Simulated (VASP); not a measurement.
# ScGa (P1) in VASP: further runs

ScGa is run at these levels: r2SCAN; tasks: single point.

Everything below comes from runs of VASP 6.6.1. Logs are shortened: lines on timing, memory, paths and dates and some standing lists are left out, and cuts for length are marked.

## 1. The cell of the first run

The typed cell holds 4 atoms: a = 5.484 Å, b = 5.484 Å, c = 3.895 Å, α = 90.00°, β = 90.00°, γ = 136.98°.

## 2. Single point, r2SCAN

File POSCAR:

```
ScGa
1.0
    2.0110000000     -5.1025000000      0.0000000000
    2.0110000000      5.1025000000      0.0000000000
    0.0000000000      0.0000000000      3.8950000000
Sc Ga
2 2
Direct
    0.8618975514      0.1395892711      0.2545617458
    0.1437273887      0.8670259678      0.7400405648
    0.5752716708      0.4043936698      0.2478541720
    0.4211013871      0.5913406815      0.7556261874
```

File INCAR.step1:

```
SYSTEM = ScGa
PREC = Accurate
ENCUT = 520
ISMEAR = -1
SIGMA = 0.08
LREAL = .False.
LASPH = .True.
NELM = 100
NBANDS = 32
GGA = PE
ALGO = Normal
EDIFF = 1E-4
LWAVE = .True.
LCHARG = .False.
```

File INCAR.step2:

```
SYSTEM = ScGa
PREC = Accurate
ENCUT = 520
EDIFF = 1E-6
ISMEAR = -1
SIGMA = 0.08
LREAL = .False.
LASPH = .True.
NELM = 100
ALGO = Normal
ISIF = 2
LWAVE = .False.
LCHARG = .True.
METAGGA = R2SCAN
LMIXTAU = .True.
LELF = .True.
LVHAR = .True.
NBANDS = 32
ISTART = 1
```

File KPOINTS:

```
regular mesh
0
Gamma
  5 5 5
  0 0 0
```

Potentials or basis: VASP PAW PBE potentials, release 64 (Sc_sv, Ga_d).

Command:

```
$ cat potpaw_PBE.64/Sc_sv/POTCAR potpaw_PBE.64/Ga_d/POTCAR > POTCAR
$ cp INCAR.step1 INCAR
$ mpirun -np 1 vasp_std > vasp.out
$ cp INCAR.step2 INCAR
$ mpirun -np 1 vasp_std > vasp.out
```

OUTCAR:

```text
SYSTEM = ScGa
   PREC = Accurate
   ENCUT = 520
   EDIFF = 1E-6
   ISMEAR = -1
   LREAL = .False.
   LASPH = .True.
   NELM = 100
   ISIF = 2
   METAGGA = R2SCAN
   ISTART = 1

 ion  position               nearest neighbor table
   1  0.862  0.140  0.255-   3 2.81   4 2.83   4 2.84   4 2.87   4 2.87   3 3.02   3 3.08   2 3.40

   2  0.144  0.867  0.740-   3 2.79   4 2.82   3 2.83   3 2.88   3 2.92   4 3.04   4 3.04   1 3.40

   3  0.575  0.404  0.248-   4 2.59   4 2.64   2 2.79   1 2.81   2 2.83   2 2.88   2 2.92   1 3.02
                             1 3.08
   4  0.421  0.591  0.756-   3 2.59   3 2.64   2 2.82   1 2.83   1 2.84   1 2.87   1 2.87   2 3.04
                             2 3.04

  LATTYP: Found a base centered orthorhombic cell.
 ALAT       =     4.0220000000
 B/A-ratio  =     2.5372948782
 C/A-ratio  =     0.9684236698

  Lattice vectors:

 A1 = (   2.0110000000,  -5.1025000000,   0.0000000000)
 A2 = (   2.0110000000,   5.1025000000,   0.0000000000)
 A3 = (   0.0000000000,   0.0000000000,   3.8950000000)

Analysis of symmetry for initial positions (statically):
=====================================================================
 Subroutine PRICEL returns:
 Original cell was already a primitive cell.

 Routine SETGRP: Setting up the symmetry group for a
 base centered orthorhombic supercell.

 Subroutine GETGRP returns: Found  1 space group operations
 (whereof  1 operations were pure point group operations)
 out of a pool of  8 trial point group operations.

The static configuration has the point symmetry C_1 .

Analysis of symmetry for dynamics (positions and initial velocities):
=====================================================================
 Subroutine PRICEL returns:
 Original cell was already a primitive cell.

 Routine SETGRP: Setting up the symmetry group for a
 base centered orthorhombic supercell.

 Subroutine GETGRP returns: Found  1 space group operations
 (whereof  1 operations were pure point group operations)
 out of a pool of  8 trial point group operations.

The dynamic configuration has the point symmetry C_1 .

 Subroutine INISYM returns: Found  1 space group operations
 (whereof  1 operations are pure point group operations),
 and found     1 'primitive' translations

----------------------------------------------------------------------------------------

                                     Primitive cell

  volume of cell :      79.9342

  direct lattice vectors                    reciprocal lattice vectors
     2.011000000 -5.102500000  0.000000000     0.248632521 -0.097991181  0.000000000
     2.011000000  5.102500000  0.000000000     0.248632521  0.097991181  0.000000000
     0.000000000  0.000000000  3.895000000     0.000000000  0.000000000  0.256739409

  length of vectors
     5.484489698  5.484489698  3.895000000     0.267245958  0.267245958  0.256739409

  position of ions in fractional coordinates (direct lattice)
     0.861897551  0.139589271  0.254561746
     0.143727389  0.867025968  0.740040565
     0.575271671  0.404393670  0.247854172
     0.421101387  0.591340682  0.755626187

  ion indices of the primitive-cell ions
   primitive index   ion index
                 1           1
                 2           2
                 3           3
                 4           4

----------------------------------------------------------------------------------------

 KPOINTS: regular mesh

Automatic generation of k-mesh.
 Grid dimensions read from file:
 generate k-points for:    5    5    5

 Generating k-lattice:

  Cartesian coordinates                     Fractional coordinates (reciprocal lattice)
     0.049726504 -0.019598236  0.000000000     0.200000000  0.000000000  0.000000000
     0.049726504  0.019598236  0.000000000     0.000000000  0.200000000  0.000000000
     0.000000000  0.000000000  0.051347882     0.000000000  0.000000000  0.200000000

  Length of vectors
     0.053449192  0.053449192  0.051347882

  Shift w.r.t. Gamma in fractional coordinates (k-lattice)
     0.000000000  0.000000000  0.000000000

 Subroutine IBZKPT returns following result:
 ===========================================

 Found     63 irreducible k-points:

 Following reciprocal coordinates:
            Coordinates               Weight
  0.000000  0.000000  0.000000      1.000000
  0.200000  0.000000  0.000000      2.000000
  0.000000  0.200000  0.000000      2.000000
  0.400000  0.000000  0.000000      2.000000
  0.000000  0.400000  0.000000      2.000000
  0.200000  0.200000  0.000000      2.000000
[... 16 lines left out ...]
  0.200000  0.200000  0.200000      2.000000
 -0.200000 -0.200000  0.200000      2.000000
 [... further k-points ...]
   k-points           NKPTS =     63   k-points in BZ     NKDIM =     63   number of bands    NBANDS=     32
   number of dos      NEDOS =    301   number of ions     NIONS =      4
   total plane-waves  NPLWV =  52920
   dimension x,y,z NGX =    42 NGY =   42 NGZ =   30
   dimension x,y,z NGXF=    84 NGYF=   84 NGZF=   60
   ions per type =               2   2
   NGX,Y,Z   is equivalent  to a cutoff of  12.73, 12.73, 12.80 a.u.
   NGXF,Y,Z  is equivalent  to a cutoff of  25.46, 25.46, 25.61 a.u.
 SYSTEM =  ScGa
   PREC   = accura    normal or accurate (medium, high low for compatibility)
   ISTART =      1    job   : 0-new  1-cont  2-samecut
   ICHARG =      0    charge: 1-file 2-atom 10-const
   ISPIN  =      1    spin polarized calculation?
   LNONCOLLINEAR =      F non collinear calculations
   LSORBIT =      F    spin-orbit coupling
   LASPH  =      T    aspherical Exc in radial PAW
   ENCUT  =  520.0 eV  38.22 Ry    6.18 a.u.  10.20 10.20  7.24*2*pi/ulx,y,z
   NELM   =    100;   NELMIN=  2; NELMDL=  0     # of ELM steps
   EDIFF  = 0.1E-05   stopping-criterion for ELM
   LREAL  =      F    real-space projection
   EDIFFG = 0.1E-04   stopping-criterion for IOM
   NSW    =      0    number of steps for IOM
   IBRION =     -1    ionic relax: 0-MD 1-quasi-New 2-CG
   NFREE  =      0    steps in history (QN), initial steepest desc. (CG)
   ISIF   =      2    stress and relaxation
   ISYM   =      2    0-nonsym 1-usesym 2-fastsym
   POTIM  = 0.5000    time-step for ionic-motion
   TEBEG  =    0.0;   TEEND  =   0.0 temperature during run
   PSTRESS=    0.0 pullay stress
   NELECT =      48.0000    total number of electrons
   NUPDOWN=      -1.0000    fix difference up-down
   EMIN   =  10.00;   EMAX   =-10.00  energy-range for DOS
   EFERMI =   0.00;   METHOD = LEGACY
   ISMEAR =    -1;   SIGMA  =   0.08  broadening in eV -4-tet -1-fermi 0-gaus
   EFERMI_NEDOS =   21; number of points for ismear=-14 and -15
   IALGO  =     38    algorithm
   IMIX   =      4    mixing-type and parameters
     AMIX     =   0.40;   BMIX     =  1.00
     AMIX_MAG =   1.60;   BMIX_MAG =  1.00
  volume/ion in A,a.u.               =      19.98       134.86
  Fermi-wavevector in a.u.,A,eV,Ry     =   1.381161  2.610016 25.954562  1.907606
  Thomas-Fermi vector in A             =   2.505971
   LORBIT       =      0    0 simple, 1 ext, 2 COOP (PROOUT), +10 PAW based schemes
   METAGGA = R2SCAN    functional components
   LHFCALC =     F    Hartree Fock is set to
   AEXX    =    0.0000 exact exchange contribution
   IVDW    =     0    specifies the selected vdW correction
   LEPSILON=     F    determine dielectric tensor
   LRPA    =     F    only Hartree local field effects (RPA)
 non-spin polarized calculation
  energy-cutoff  :      520.00
  volume of cell :       79.93
 maximum number of plane-waves:      2191
 NGX is ok and might be reduce to    42
   NGX = 21   NGY = 21   NGZ = 15

 number of electron      48.0000003 magnetization

 Free energy of the ion-electron system (eV)
  ---------------------------------------------------
  ext. energy  EPLUGINS =         0.00000000
  ---------------------------------------------------
  free energy    TOTEN  =       -48.35830686 eV

  energy without entropy =      -48.29882442  energy(sigma->0) =      -48.32856564

 E-fermi :   4.7474     XC(G=0): -11.5989

 val. band max:        4.7177003568   @ k =  -0.4000   0.2000   0.0000
 cond. band min:       4.7517632958   @ k =  -0.4000   0.4000   0.0000
 fundamental gap:      0.0340629390
 Fermi energy:         4.7474162183

 k-point     1 :       0.0000    0.0000    0.0000
  band No.  band energies     occupation
      1     -46.8966      2.00000
      2     -46.8733      2.00000
      3     -24.6354      2.00000
      4     -24.5537      2.00000
      5     -24.5377      2.00000
      6     -24.5294      2.00000
[... 24 lines left out ...]
     31       8.0614      0.00000
     32       9.5296      0.00000

 k-point     2 :       0.2000    0.0000    0.0000
  band No.  band energies     occupation
      1     -46.8944      2.00000
      2     -46.8745      2.00000
      3     -24.6303      2.00000
      4     -24.5684      2.00000
      5     -24.5382      2.00000
      6     -24.5317      2.00000
[... 24 lines left out ...]
     31       8.2730      0.00000
     32       8.6802      0.00000

 k-point     3 :       0.0000    0.2000    0.0000
  band No.  band energies     occupation
      1     -46.8945      2.00000
      2     -46.8744      2.00000
      3     -24.6301      2.00000
      4     -24.5694      2.00000
      5     -24.5392      2.00000
      6     -24.5318      2.00000
[... 24 lines left out ...]
     31       8.2413      0.00000
     32       8.6785      0.00000

 k-point     4 :       0.4000    0.0000    0.0000
  band No.  band energies     occupation
      1     -46.8902      2.00000
      2     -46.8771      2.00000
      3     -24.6249      2.00000
      4     -24.5925      2.00000
      5     -24.5440      2.00000
      6     -24.5197      2.00000
[... 24 lines left out ...]
     31       8.0267      0.00000
     32       9.0077      0.00000

 k-point     5 :       0.0000    0.4000    0.0000
  band No.  band energies     occupation
      1     -46.8905      2.00000
      2     -46.8767      2.00000
      3     -24.6236      2.00000
      4     -24.5950      2.00000
      5     -24.5474      2.00000
      6     -24.5208      2.00000
[... 584 lines left out ...]
     31       8.4420      0.00000
     32       8.7938      0.00000

 k-point    22 :       0.0000   -0.4000   -0.2000
  band No.  band energies     occupation
      1     -46.8887      2.00000
      2     -46.8771      2.00000
      3     -24.6130      2.00000
      4     -24.5942      2.00000
      5     -24.5581      2.00000
      6     -24.5266      2.00000
[... 24 lines left out ...]
     31       8.4146      0.00000
     32       8.7164      0.00000

 k-point    23 :       0.2000    0.2000    0.2000
  band No.  band energies     occupation
      1     -46.8893      2.00000
      2     -46.8765      2.00000
      3     -24.6173      2.00000
      4     -24.5841      2.00000
      5     -24.5639      2.00000
      6     -24.5272      2.00000
[... 24 lines left out ...]
     31       8.5956      0.00000
     32       8.7557      0.00000

 k-point    24 :      -0.2000   -0.2000    0.2000
  band No.  band energies     occupation
      1     -46.8893      2.00000
      2     -46.8765      2.00000
      3     -24.6173      2.00000
      4     -24.5837      2.00000
      5     -24.5645      2.00000
      6     -24.5272      2.00000
[... 24 lines left out ...]
     31       8.5955      0.00000
     32       8.7587      0.00000

 [... further k-points ...]

------------------------ aborting loop because EDIFF is reached ----------------------------------------

  FORCE on cell =-STRESS in cart. coord.  units (eV):
  Direction    XX          YY          ZZ          XY          YZ          ZX
  --------------------------------------------------------------------------------------
  -------------------------------------------------------------------------------------
  Total        0.6380139     -0.2521515     -0.6613273      0.0219660     -0.2313194     -0.0407308
  in kB       12.7881633     -5.0540499    -13.2554512      0.4402794     -4.6364991     -0.8163963
  external PRESSURE =      -1.8404459 kB  Pullay stress =       0.0000000 kB

 VOLUME and BASIS-vectors are now :
 -----------------------------------------------------------------------------
  energy-cutoff  :      520.00
  volume of cell :       79.93
      direct lattice vectors                 reciprocal lattice vectors
     2.011000000 -5.102500000  0.000000000     0.248632521 -0.097991181  0.000000000
     2.011000000  5.102500000  0.000000000     0.248632521  0.097991181  0.000000000
     0.000000000  0.000000000  3.895000000     0.000000000  0.000000000  0.256739409

 POSITION                                       TOTAL-FORCE (eV/Angst)
 -----------------------------------------------------------------------------------
      2.01399     -3.68558      0.99152         0.088709     -0.130226     -0.064495
      2.03262      3.69063      2.88246        -0.249634      0.091599      0.203644
      1.97011     -0.87191      0.96539         0.288981      0.521540     -0.018659
      2.03602      0.86865      2.94316        -0.128056     -0.482912     -0.120490
 -----------------------------------------------------------------------------------
    total drift:                                0.000746      0.000062      0.001399

  FREE ENERGIE OF THE ION-ELECTRON SYSTEM (eV)
  ---------------------------------------------------
  free  energy   TOTEN  =       -48.3583068628 eV

  energy  without entropy=      -48.2988244170  energy(sigma->0) =      -48.32856564
```

Run time: 4.8 min. Hardware: 1 thread of Intel Xeon 6975P-C (Granite Rapids), shared host; peak memory 0.32 GiB.

What came out:

| Property | Result |
| --- | --- |
| Free energy | -48.3583 eV |
| Pressure | -0.2 GPa |
| Largest force | 0.597 eV/Å |
| Band gap on the k mesh | zero (bands 24 and 25 overlap by 0.85 eV) |

Forces in eV/Å, atoms in the order of the input:
```
Sc   0.089 -0.130 -0.064
Sc  -0.250  0.092  0.204
Ga   0.289  0.522 -0.019
Ga  -0.128 -0.483 -0.120
```

Stress tensor (GPa, compression positive):
```
 1.28  0.04 -0.08
 0.04 -0.51 -0.46
-0.08 -0.46 -1.33
```

Caveat: the PAW data sets were made with another functional, which shifts forces and pressure a little.

## 3. Single point, r2SCAN

File POSCAR:

```
ScGa
1.0
    2.0110000000     -5.1025000000      0.0000000000
    2.0110000000      5.1025000000      0.0000000000
    0.0000000000      0.0000000000      3.8950000000
Sc Ga
2 2
Direct
    0.8626101107      0.1413789495      0.2587275995
    0.1478112841      0.8708441112      0.7312921694
    0.5678501661      0.3936157712      0.2456141207
    0.4254302795      0.5985030870      0.7608207959
```

File INCAR.step1:

```
ALGO     = Normal         # electronic algorithm
EDIFF    = 1E-4           # SCF threshold, eV
ENCUT    = 520            # plane-wave cutoff, eV
GGA      = PE             # functional
ISMEAR   = -1             # smearing method
LASPH    = T              # aspherical terms in the spheres
LCHARG   = F              # write CHGCAR
LREAL    = F              # projectors in reciprocal space
LWAVE    = T              # write WAVECAR
NBANDS   = 32             # bands
NELM     = 80             # most SCF steps
PREC     = Accurate       # precision mode
SIGMA    = 0.08           # smearing width, eV
```

File INCAR.step2:

```
ALGO     = Normal         # electronic algorithm
EDIFF    = 1E-6           # SCF threshold, eV
ENCUT    = 520            # plane-wave cutoff, eV
ISIF     = 2              # what is computed and relaxed
ISMEAR   = -1             # smearing method
ISTART   = 1            
LASPH    = T              # aspherical terms in the spheres
LCHARG   = T              # write CHGCAR
LELF     = T              # ELF
LMIXTAU  = T            
LREAL    = F              # projectors in reciprocal space
LVHAR    = T            
LWAVE    = F              # write WAVECAR
METAGGA  = R2SCAN         # meta-GGA
NBANDS   = 32             # bands
NELM     = 80             # most SCF steps
PREC     = Accurate       # precision mode
SIGMA    = 0.08           # smearing width, eV
```

File KPOINTS:

```
k-points
0
Gamma
  5 5 5
```

Potentials or basis: VASP PAW PBE potentials, release 64 (Sc_sv, Ga_d).

Command:

```
$ cat potpaw_PBE.64/Sc_sv/POTCAR potpaw_PBE.64/Ga_d/POTCAR > POTCAR
$ cp INCAR.step1 INCAR
$ mpirun -np 1 vasp_std > vasp.out
$ cp INCAR.step2 INCAR
$ mpirun -np 1 vasp_std > vasp.out
```

It took 4.7 min on 1 thread of Intel Xeon 6975P-C (Granite Rapids), shared host; peak memory 0.31 GiB.

The run converged. Its results:

```yaml
Free_energy: -48.3004 eV
Pressure: 0.0 GPa
Largest_force: 0.862 eV/Å
Band_gap_on_the_k_mesh: zero (bands 24 and 25 overlap by 0.84 eV)
```

Forces on the atoms (eV/Å):
```
Sc   0.164 -0.193 -0.125
Sc  -0.466  0.114  0.382
Ga   0.543  0.667 -0.061
Ga  -0.241 -0.588 -0.196
```

Stress tensor (GPa, compression positive):
```
 1.35  0.04 -0.28
 0.04 -0.23 -0.86
-0.28 -0.86 -1.19
```

Levels at points of the mesh, in eV from the Fermi level:
```csv
k point,band 20,band 21,band 22,band 23,band 24,band 25,band 26,band 27,band 28,band 29
"(0.00, 0.00, 0.00)",-4.75,-2.07,-0.43,-0.06,0.36,0.84,1.40,1.64,2.21,2.45
```

Caveat: the PAW data sets were made with another functional, which shifts forces and pressure a little.
